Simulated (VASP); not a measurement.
MnSe, 2 atoms in the cell. The structure is cubic, space group Fm-3m (No. 225). Conventional cell: a = 5.448 Å, b = 5.448 Å, c = 5.448 Å, α = 90.00°, β = 90.00°, γ = 90.00°. Around Mn (site symmetry m-3m) lie 6 Se at 2.72 Å. Se (site symmetry m-3m) has 6 Mn at 2.72 Å as nearest neighbours. 

| Property | Result |
| --- | --- |
| Program | VASP 6.6.1 |
| Task | single point |
| Functional | PBE |
| Potentials or basis | VASP PAW PBE potentials, release 64 (Mn_pv, Se) |
| Cutoff | 520 eV |
| k mesh | 6 × 6 × 6 |
| Occupations | gaussian, width 0.05 eV |
| Spin | collinear spin, typed start |
| Starting moments | [5.0, 0.0] μB |
| Hubbard terms | Mn d U = 8.0 eV |
| Dipole correction | no |
| Further INCAR settings | ALGO = Fast; EDIFF = 1e-06; NBANDS = 20 |

Potentials or basis: VASP PAW PBE potentials, release 64 (Mn_pv, Se).

Command:

```bash
$ cat potpaw_PBE.64/Mn_pv/POTCAR potpaw_PBE.64/Se/POTCAR > POTCAR
$ mpirun -np 1 vasp_std > vasp.out
```

Hardware: 1 thread of Intel(R) Xeon(R) 6975P-C (Granite Rapids) (shared host).

**Question.** How long does it take, and how much memory?

**Answer.** It took 17 s on 1 thread of Intel(R) Xeon(R) 6975P-C (Granite Rapids), with other jobs on the host, peak memory 0.19 GiB. Counts: scf iterations 15, k points 16.
